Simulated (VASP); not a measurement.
# AsRu (Pnma) in VASP: further runs

The runs below take AsRu through single point, with PBEsol.

All numbers are computed with VASP 6.6.1; they aren't measurements. Logs are shortened: lines on timing, memory, paths and dates and some standing lists are left out, and cuts for length are marked.

### 1 The cell of the first run

It takes space group Pnma (No. 62, orthorhombic). The conventional cell has a = 5.695 Å, b = 3.291 Å, c = 6.351 Å, α = 90.00°, β = 90.00°, γ = 90.00°. As (site symmetry m) has 6 Ru at 2.45 to 2.57 Å and 4 As at 2.90 to 3.29 Å within 3.3 Å. Within 3.3 Å of Ru (site symmetry m) lie 6 As at 2.45 to 2.57 Å and 6 Ru at 2.91 to 3.29 Å.

### 2 Single point, PBEsol

File INCAR:

```
PREC = Accurate ; ENCUT = 520
EDIFF = 1E-7 ; ISMEAR = 0
SIGMA = 0.1 ; LREAL = F
LASPH = T ; NELM = 60
ALGO = Fast ; ISIF = 2
LWAVE = F ; LCHARG = T
GGA = PS ; LELF = T
LVHAR = T ; NBANDS = 48
```

File KPOINTS:

```
regular mesh
0
Gamma
  6 10 6
```

File POSCAR:

```
AsRu
1.0
    5.6951986758      0.0000000000      0.0000000000
    0.0000000000      3.2908850428      0.0000000000
    0.0000000000      0.0000000000      6.3513765206
As Ru
4 4
Direct
    0.6957677425      0.2500000000      0.0675258983
    0.3042322575      0.7500000000      0.9324741017
    0.1957677425      0.2500000000      0.4324741017
    0.8042322575      0.7500000000      0.5675258983
    0.5016885893      0.2500000000      0.7028389524
    0.4983114107      0.7500000000      0.2971610476
    1.0016885893      0.2500000000      0.7971610476
   -0.0016885893      0.7500000000      0.2028389524
```

Potentials or basis: VASP PAW PBE potentials, release 64 (As, Ru_pv).

The run is started by

```bash
$ cat potpaw_PBE.64/As/POTCAR potpaw_PBE.64/Ru_pv/POTCAR > POTCAR
$ mpirun -np 1 vasp_std > vasp.out
```

OUTCAR:

```text
PREC = Accurate
   ENCUT = 520
   EDIFF = 1E-7
   ISMEAR = 0
   LREAL = F
   LASPH = T
   NELM = 60
   ISIF = 2
   GGA = PS

 ion  position               nearest neighbor table
   1  0.696  0.250  0.068-   7 2.45   6 2.47   6 2.47   8 2.53   8 2.53   5 2.57   2 2.90   2 2.90

   2  0.304  0.750  0.932-   8 2.45   5 2.47   5 2.47   7 2.53   7 2.53   6 2.57   1 2.90   1 2.90

   3  0.196  0.250  0.432-   5 2.45   8 2.47   8 2.47   6 2.53   6 2.53   7 2.57   4 2.90   4 2.90

   4  0.804  0.750  0.568-   6 2.45   7 2.47   7 2.47   5 2.53   5 2.53   8 2.57   3 2.90   3 2.90

   5  0.502  0.250  0.703-   3 2.45   2 2.47   2 2.47   4 2.53   4 2.53   1 2.57   7 2.91   7 2.91
                             6 3.06   6 3.06
   6  0.498  0.750  0.297-   4 2.45   1 2.47   1 2.47   3 2.53   3 2.53   2 2.57   8 2.91   8 2.91
                             5 3.06   5 3.06
   7  0.002  0.250  0.797-   1 2.45   4 2.47   4 2.47   2 2.53   2 2.53   3 2.57   5 2.91   5 2.91
                             8 3.06   8 3.06
   8  0.998  0.750  0.203-   2 2.45   3 2.47   3 2.47   1 2.53   1 2.53   4 2.57   6 2.91   6 2.91
                             7 3.06   7 3.06

  LATTYP: Found a simple orthorhombic cell.
 ALAT       =     3.2908850428
 B/A-ratio  =     1.7305978792
 C/A-ratio  =     1.9299903941

  Lattice vectors:

 A1 = (   0.0000000000,  -3.2908850428,   0.0000000000)
 A2 = (   5.6951986758,   0.0000000000,   0.0000000000)
 A3 = (   0.0000000000,   0.0000000000,   6.3513765206)

Analysis of symmetry for initial positions (statically):
=====================================================================
 Subroutine PRICEL returns:
 Original cell was already a primitive cell.

 Routine SETGRP: Setting up the symmetry group for a
 simple orthorhombic supercell.

 Subroutine GETGRP returns: Found  8 space group operations
 (whereof  2 operations were pure point group operations)
 out of a pool of  8 trial point group operations.

The static configuration has the point symmetry S_2 .
 The point group associated with its full space group is D_2h.

Analysis of symmetry for dynamics (positions and initial velocities):
=====================================================================
 Subroutine PRICEL returns:
 Original cell was already a primitive cell.

 Routine SETGRP: Setting up the symmetry group for a
 simple orthorhombic supercell.

 Subroutine GETGRP returns: Found  8 space group operations
 (whereof  2 operations were pure point group operations)
 out of a pool of  8 trial point group operations.

The dynamic configuration has the point symmetry S_2 .
 The point group associated with its full space group is D_2h.

 Subroutine INISYM returns: Found  8 space group operations
 (whereof  2 operations are pure point group operations),
 and found     1 'primitive' translations

----------------------------------------------------------------------------------------

                                     Primitive cell

  volume of cell :     119.0390

  direct lattice vectors                    reciprocal lattice vectors
     5.695198676  0.000000000  0.000000000     0.175586500  0.000000000  0.000000000
     0.000000000  3.290885043  0.000000000     0.000000000  0.303869624  0.000000000
     0.000000000  0.000000000  6.351376521     0.000000000  0.000000000  0.157446185

  length of vectors
     5.695198676  3.290885043  6.351376521     0.175586500  0.303869624  0.157446185

  position of ions in fractional coordinates (direct lattice)
     0.695767743  0.250000000  0.067525898
     0.304232257  0.750000000  0.932474102
     0.195767743  0.250000000  0.432474102
     0.804232257  0.750000000  0.567525898
     0.501688589  0.250000000  0.702838952
     0.498311411  0.750000000  0.297161048
     0.001688589  0.250000000  0.797161048
     0.998311411  0.750000000  0.202838952

  ion indices of the primitive-cell ions
   primitive index   ion index
                 1           1
                 2           2
                 3           3
                 4           4
                 5           5
                 6           6
                 7           7
                 8           8

----------------------------------------------------------------------------------------

 KPOINTS: regular mesh

Automatic generation of k-mesh.
 Grid dimensions read from file:
 generate k-points for:    6   10    6

 Generating k-lattice:

  Cartesian coordinates                     Fractional coordinates (reciprocal lattice)
     0.029264417  0.000000000  0.000000000     0.166666667  0.000000000  0.000000000
     0.000000000  0.030386962  0.000000000     0.000000000  0.100000000  0.000000000
     0.000000000  0.000000000  0.026241031     0.000000000  0.000000000  0.166666667

  Length of vectors
     0.029264417  0.030386962  0.026241031

  Shift w.r.t. Gamma in fractional coordinates (k-lattice)
     0.000000000  0.000000000  0.000000000

 Subroutine IBZKPT returns following result:
 ===========================================

 Found     96 irreducible k-points:

 Following reciprocal coordinates:
            Coordinates               Weight
  0.000000  0.000000  0.000000      1.000000
  0.166667  0.000000  0.000000      2.000000
  0.333333  0.000000  0.000000      2.000000
  0.500000  0.000000  0.000000      1.000000
  0.000000  0.100000  0.000000      2.000000
  0.166667  0.100000  0.000000      4.000000
[... 16 lines left out ...]
  0.333333  0.500000  0.000000      2.000000
  0.500000  0.500000  0.000000      1.000000
 [... further k-points ...]
   k-points           NKPTS =     96   k-points in BZ     NKDIM =     96   number of bands    NBANDS=     48
   number of dos      NEDOS =    301   number of ions     NIONS =      8
   total plane-waves  NPLWV =  48384
   dimension x,y,z NGX =    42 NGY =   24 NGZ =   48
   dimension x,y,z NGXF=    84 NGYF=   48 NGZF=   96
   ions per type =               4   4
   NGX,Y,Z   is equivalent  to a cutoff of  12.26, 12.12, 12.56 a.u.
   NGXF,Y,Z  is equivalent  to a cutoff of  24.52, 24.25, 25.13 a.u.
 SYSTEM =  unknown system
   PREC   = accura    normal or accurate (medium, high low for compatibility)
   ISTART =      0    job   : 0-new  1-cont  2-samecut
   ICHARG =      2    charge: 1-file 2-atom 10-const
   ISPIN  =      1    spin polarized calculation?
   LNONCOLLINEAR =      F non collinear calculations
   LSORBIT =      F    spin-orbit coupling
   LASPH  =      T    aspherical Exc in radial PAW
   ENCUT  =  520.0 eV  38.22 Ry    6.18 a.u.  10.59  6.12 11.81*2*pi/ulx,y,z
   NELM   =     60;   NELMIN=  2; NELMDL= -5     # of ELM steps
   EDIFF  = 0.1E-06   stopping-criterion for ELM
   LREAL  =      F    real-space projection
   EDIFFG = 0.1E-05   stopping-criterion for IOM
   NSW    =      0    number of steps for IOM
   IBRION =     -1    ionic relax: 0-MD 1-quasi-New 2-CG
   NFREE  =      0    steps in history (QN), initial steepest desc. (CG)
   ISIF   =      2    stress and relaxation
   ISYM   =      2    0-nonsym 1-usesym 2-fastsym
   POTIM  = 0.5000    time-step for ionic-motion
   TEBEG  =    0.0;   TEEND  =   0.0 temperature during run
   PSTRESS=    0.0 pullay stress
   NELECT =      76.0000    total number of electrons
   NUPDOWN=      -1.0000    fix difference up-down
   EMIN   =  10.00;   EMAX   =-10.00  energy-range for DOS
   EFERMI =   0.00;   METHOD = LEGACY
   ISMEAR =     0;   SIGMA  =   0.10  broadening in eV -4-tet -1-fermi 0-gaus
   EFERMI_NEDOS =   21; number of points for ismear=-14 and -15
   IALGO  =     68    algorithm
   IMIX   =      4    mixing-type and parameters
     AMIX     =   0.40;   BMIX     =  1.00
     AMIX_MAG =   1.60;   BMIX_MAG =  1.00
  volume/ion in A,a.u.               =      14.88       100.41
  Fermi-wavevector in a.u.,A,eV,Ry     =   1.409666  2.663882 27.036927  1.987158
  Thomas-Fermi vector in A             =   2.531699
   LORBIT       =      0    0 simple, 1 ext, 2 COOP (PROOUT), +10 PAW based schemes
   GGA     = PS    functional components
   LHFCALC =     F    Hartree Fock is set to
   AEXX    =    0.0000 exact exchange contribution
   IVDW    =     0    specifies the selected vdW correction
   LEPSILON=     F    determine dielectric tensor
   LRPA    =     F    only Hartree local field effects (RPA)
 non-spin polarized calculation
 RMM-DIIS sequential band-by-band and
 Gauss-broadening in eV      SIGMA  =   0.10
  energy-cutoff  :      520.00
  volume of cell :      119.04
 maximum number of plane-waves:      3244
   NGX = 21   NGY = 13   NGZ = 23

 number of electron      76.0000011 magnetization

 Free energy of the ion-electron system (eV)
  ---------------------------------------------------
  ext. energy  EPLUGINS =         0.00000000
  ---------------------------------------------------
  free energy    TOTEN  =       -63.32674862 eV

  energy without entropy =      -63.29570263  energy(sigma->0) =      -63.31122563

 E-fermi :  10.1703     XC(G=0): -12.7013

 val. band max:       10.1640721085   @ k =   0.3333   0.5000   0.1667
 cond. band min:      10.1716708431   @ k =   0.1667   0.5000   0.5000
 fundamental gap:      0.0075987346
 Fermi energy:        10.1703101690

 k-point     1 :       0.0000    0.0000    0.0000
  band No.  band energies     occupation
      1     -32.6448      2.00000
      2     -32.6243      2.00000
      3     -32.4307      2.00000
      4     -32.4292      2.00000
      5     -32.3866      2.00000
      6     -32.3713      2.00000
[... 40 lines left out ...]
     47      15.0873      0.00000
     48      15.5894      0.00000

 k-point     2 :       0.1667    0.0000    0.0000
  band No.  band energies     occupation
      1     -32.6287      2.00000
      2     -32.6082      2.00000
      3     -32.4399      2.00000
      4     -32.4256      2.00000
      5     -32.4025      2.00000
      6     -32.3693      2.00000
[... 40 lines left out ...]
     47      14.9868      0.00000
     48      15.1625      0.00000

 k-point     3 :       0.3333    0.0000    0.0000
  band No.  band energies     occupation
      1     -32.5846      2.00000
      2     -32.5644      2.00000
      3     -32.4716      2.00000
      4     -32.4458      2.00000
      5     -32.4152      2.00000
      6     -32.3744      2.00000
[... 1060 lines left out ...]
     47      14.8130      0.00000
     48      14.8130      0.00000

 k-point    24 :       0.5000    0.5000    0.0000
  band No.  band energies     occupation
      1     -32.5035      2.00000
      2     -32.5035      2.00000
      3     -32.5035      2.00000
      4     -32.5035      2.00000
      5     -32.4300      2.00000
      6     -32.4300      2.00000
[... 40 lines left out ...]
     47      14.8347      0.00000
     48      14.8347      0.00000

 [... further k-points ...]
[... 5 lines left out ...]
  --------------------------------------------------------------------------------------
  -------------------------------------------------------------------------------------
  Total        0.3457402      0.3326274      0.3376642      0.0000000      0.0000000      0.0000000
  in kB        4.6534071      4.4769179      4.5447100      0.0000000      0.0000000      0.0000000
  external PRESSURE =       4.5583450 kB  Pullay stress =       0.0000000 kB

 VOLUME and BASIS-vectors are now :
 -----------------------------------------------------------------------------
  energy-cutoff  :      520.00
  volume of cell :      119.04
      direct lattice vectors                 reciprocal lattice vectors
     5.695198676  0.000000000  0.000000000     0.175586500  0.000000000  0.000000000
     0.000000000  3.290885043  0.000000000     0.000000000  0.303869624  0.000000000
     0.000000000  0.000000000  6.351376521     0.000000000  0.000000000  0.157446185

 POSITION                                       TOTAL-FORCE (eV/Angst)
 -----------------------------------------------------------------------------------
      3.96254      0.82272      0.42888        -0.003838      0.000000     -0.003041
      1.73266      2.46816      5.92249         0.003838      0.000000      0.003041
      1.11494      0.82272      2.74681        -0.003838      0.000000      0.003041
      4.58026      2.46816      3.60457         0.003838      0.000000     -0.003041
      2.85722      0.82272      4.46399         0.003506      0.000000     -0.008474
      2.83798      2.46816      1.88738        -0.003506     -0.000000      0.008474
      0.00962      0.82272      5.06307         0.003506      0.000000      0.008474
      5.68558      2.46816      1.28831        -0.003506     -0.000000     -0.008474
 -----------------------------------------------------------------------------------
    total drift:                                0.000000     -0.000000      0.000000

  FREE ENERGIE OF THE ION-ELECTRON SYSTEM (eV)
  ---------------------------------------------------
  free  energy   TOTEN  =       -63.3267486229 eV

  energy  without entropy=      -63.2957026294  energy(sigma->0) =      -63.31122563
```

Wall time 15 min (1 thread of Oxide Virtual Turin-like, shared host); peak memory 0.47 GiB.

Results:

```yaml
Free_energy: -63.3267 eV
Pressure: 0.5 GPa
Largest_force: 0.009 eV/Å
Band_gap_on_the_k_mesh: zero (bands 38 and 39 overlap by 0.41 eV)
```

Forces on the atoms (eV/Å):
```
As  -0.004  0.000 -0.003
As   0.004  0.000  0.003
As  -0.004  0.000  0.003
As   0.004  0.000 -0.003
Ru   0.004  0.000 -0.008
Ru  -0.004  0.000  0.008
Ru   0.004  0.000  0.008
Ru  -0.004  0.000 -0.008
```

Caveat: the PAW data sets were made with another functional, which shifts forces and pressure a little.

### 3 Single point, PBEsol (15.33 Å³/atom)

This run uses another cell than the first one, of 15.33 Å³/atom.

File INCAR:

```
ALGO     = Fast           # electronic algorithm
EDIFF    = 1E-7           # SCF threshold, eV
ENCUT    = 520            # plane-wave cutoff, eV
GGA      = PS             # functional
ISIF     = 2              # what is computed and relaxed
ISMEAR   = 0              # smearing method
LASPH    = True           # aspherical terms in the spheres
LCHARG   = False          # write CHGCAR
LREAL    = False          # projectors in reciprocal space
LWAVE    = False          # write WAVECAR
NBANDS   = 48             # bands
NELM     = 60             # most SCF steps
PREC     = Accurate       # precision mode
SIGMA    = 0.1            # smearing width, eV
```

File KPOINTS:

```
k-points
0
Gamma
  6 10 6
```

File POSCAR:

```
AsRu
1.0
    5.7115328584      0.0000000000      0.0000000000
    0.0000000000      3.3723905410      0.0000000000
    0.0000000000      0.0000000000      6.3655529134
As Ru
4 4
Direct
    0.6965674526      0.2500000000      0.0704290077
    0.3034325474      0.7500000000      0.9295709923
    0.1965674526      0.2500000000      0.4295709923
    0.8034325474      0.7500000000      0.5704290077
    0.5007549214      0.2500000000      0.7034354516
    0.4992450786      0.7500000000      0.2965645484
    1.0007549214      0.2500000000      0.7965645484
   -0.0007549214      0.7500000000      0.2034354516
```

Potentials or basis: VASP PAW PBE potentials, release 64 (As, Ru_pv).

The run is started by

```bash
$ cat potpaw_PBE.64/As/POTCAR potpaw_PBE.64/Ru_pv/POTCAR > POTCAR
$ mpirun -np 1 vasp_std > vasp.out
```

OUTCAR:

```text
EDIFF = 1E-7
   ENCUT = 520
   GGA = PS
   ISIF = 2
   ISMEAR = 0
   LASPH = True
   LREAL = False
   NELM = 60
   PREC = Accurate

 ion  position               nearest neighbor table
   1  0.697  0.250  0.070-   7 2.46   6 2.49   6 2.49   8 2.56   8 2.56   5 2.59
   2  0.303  0.750  0.930-   8 2.46   5 2.49   5 2.49   7 2.56   7 2.56   6 2.59
   3  0.197  0.250  0.430-   5 2.46   8 2.49   8 2.49   6 2.56   6 2.56   7 2.59
[... 1449 lines left out ...]
  Total       -3.8064712     -3.7522320     -3.6814457     -0.0000000      0.0000000      0.0000000
  in kB      -49.7400769    -49.0313211    -48.1063386     -0.0000000      0.0000000      0.0000000
  external PRESSURE =     -48.9592455 kB  Pullay stress =       0.0000000 kB

 VOLUME and BASIS-vectors are now :
 -----------------------------------------------------------------------------
  energy-cutoff  :      520.00
  volume of cell :      122.61
      direct lattice vectors                 reciprocal lattice vectors
     5.711532858  0.000000000  0.000000000     0.175084347  0.000000000  0.000000000
     0.000000000  3.372390541  0.000000000     0.000000000  0.296525562  0.000000000
     0.000000000  0.000000000  6.365552913     0.000000000  0.000000000  0.157095544

 POSITION                                       TOTAL-FORCE (eV/Angst)
 -----------------------------------------------------------------------------------
      3.97847      0.84310      0.44832        -0.002156     -0.000000     -0.010218
      1.73306      2.52929      5.91723         0.002156     -0.000000      0.010218
      1.12270      0.84310      2.73446        -0.002156     -0.000000      0.010218
      4.58883      2.52929      3.63110         0.002156     -0.000000     -0.010218
      2.86008      0.84310      4.47776         0.000578      0.000000     -0.012291
      2.85145      2.52929      1.88780        -0.000578     -0.000000      0.012291
      0.00431      0.84310      5.07057         0.000578      0.000000      0.012291
      5.70722      2.52929      1.29498        -0.000578     -0.000000     -0.012291
 -----------------------------------------------------------------------------------
    total drift:                                0.000000     -0.000000     -0.000000

  FREE ENERGIE OF THE ION-ELECTRON SYSTEM (eV)
  ---------------------------------------------------
  free  energy   TOTEN  =       -63.2760578735 eV

  energy  without entropy=      -63.2433534655  energy(sigma->0) =      -63.25970567
```

stdout:

```text
POSCAR found type information on POSCAR AsRu
 POSCAR found :  2 types and       8 ions
 scaLAPACK will be used
 -----------------------------------------------------------------------------
|                                                                             |
|                                                                             |
|     You enforced a specific xc type in the INCAR file but a different       |
|     I HOPE YOU KNOW WHAT YOU ARE DOING!                                     |
|                                                                             |
 -----------------------------------------------------------------------------

 LDA part: xc-table for (Slater+PW92), standard interpolation
 POSCAR, INCAR and KPOINTS ok, starting setup
 FFT: planning ... GRIDC
 FFT: planning ... GRID_SOFT
 FFT: planning ... GRID
 WAVECAR not read
 entering main loop
```

It took 13 min on 1 thread of Oxide Virtual Turin-like, shared host; peak memory 0.49 GiB.

What came out:

```
Free energy            : -63.2761 eV
Pressure               : -4.9 GPa
Largest force          : 0.012 eV/Å
Band gap on the k mesh : zero (bands 38 and 39 overlap by 0.33 eV)
```

Forces on the atoms (eV/Å):
```
As  -0.002  0.000 -0.010
As   0.002  0.000  0.010
As  -0.002  0.000  0.010
As   0.002  0.000 -0.010
Ru   0.001  0.000 -0.012
Ru  -0.001  0.000  0.012
Ru   0.001  0.000  0.012
Ru  -0.001  0.000 -0.012
```

Caveat: the cell stands under tension; the PAW data sets were made with another functional, which shifts forces and pressure a little.
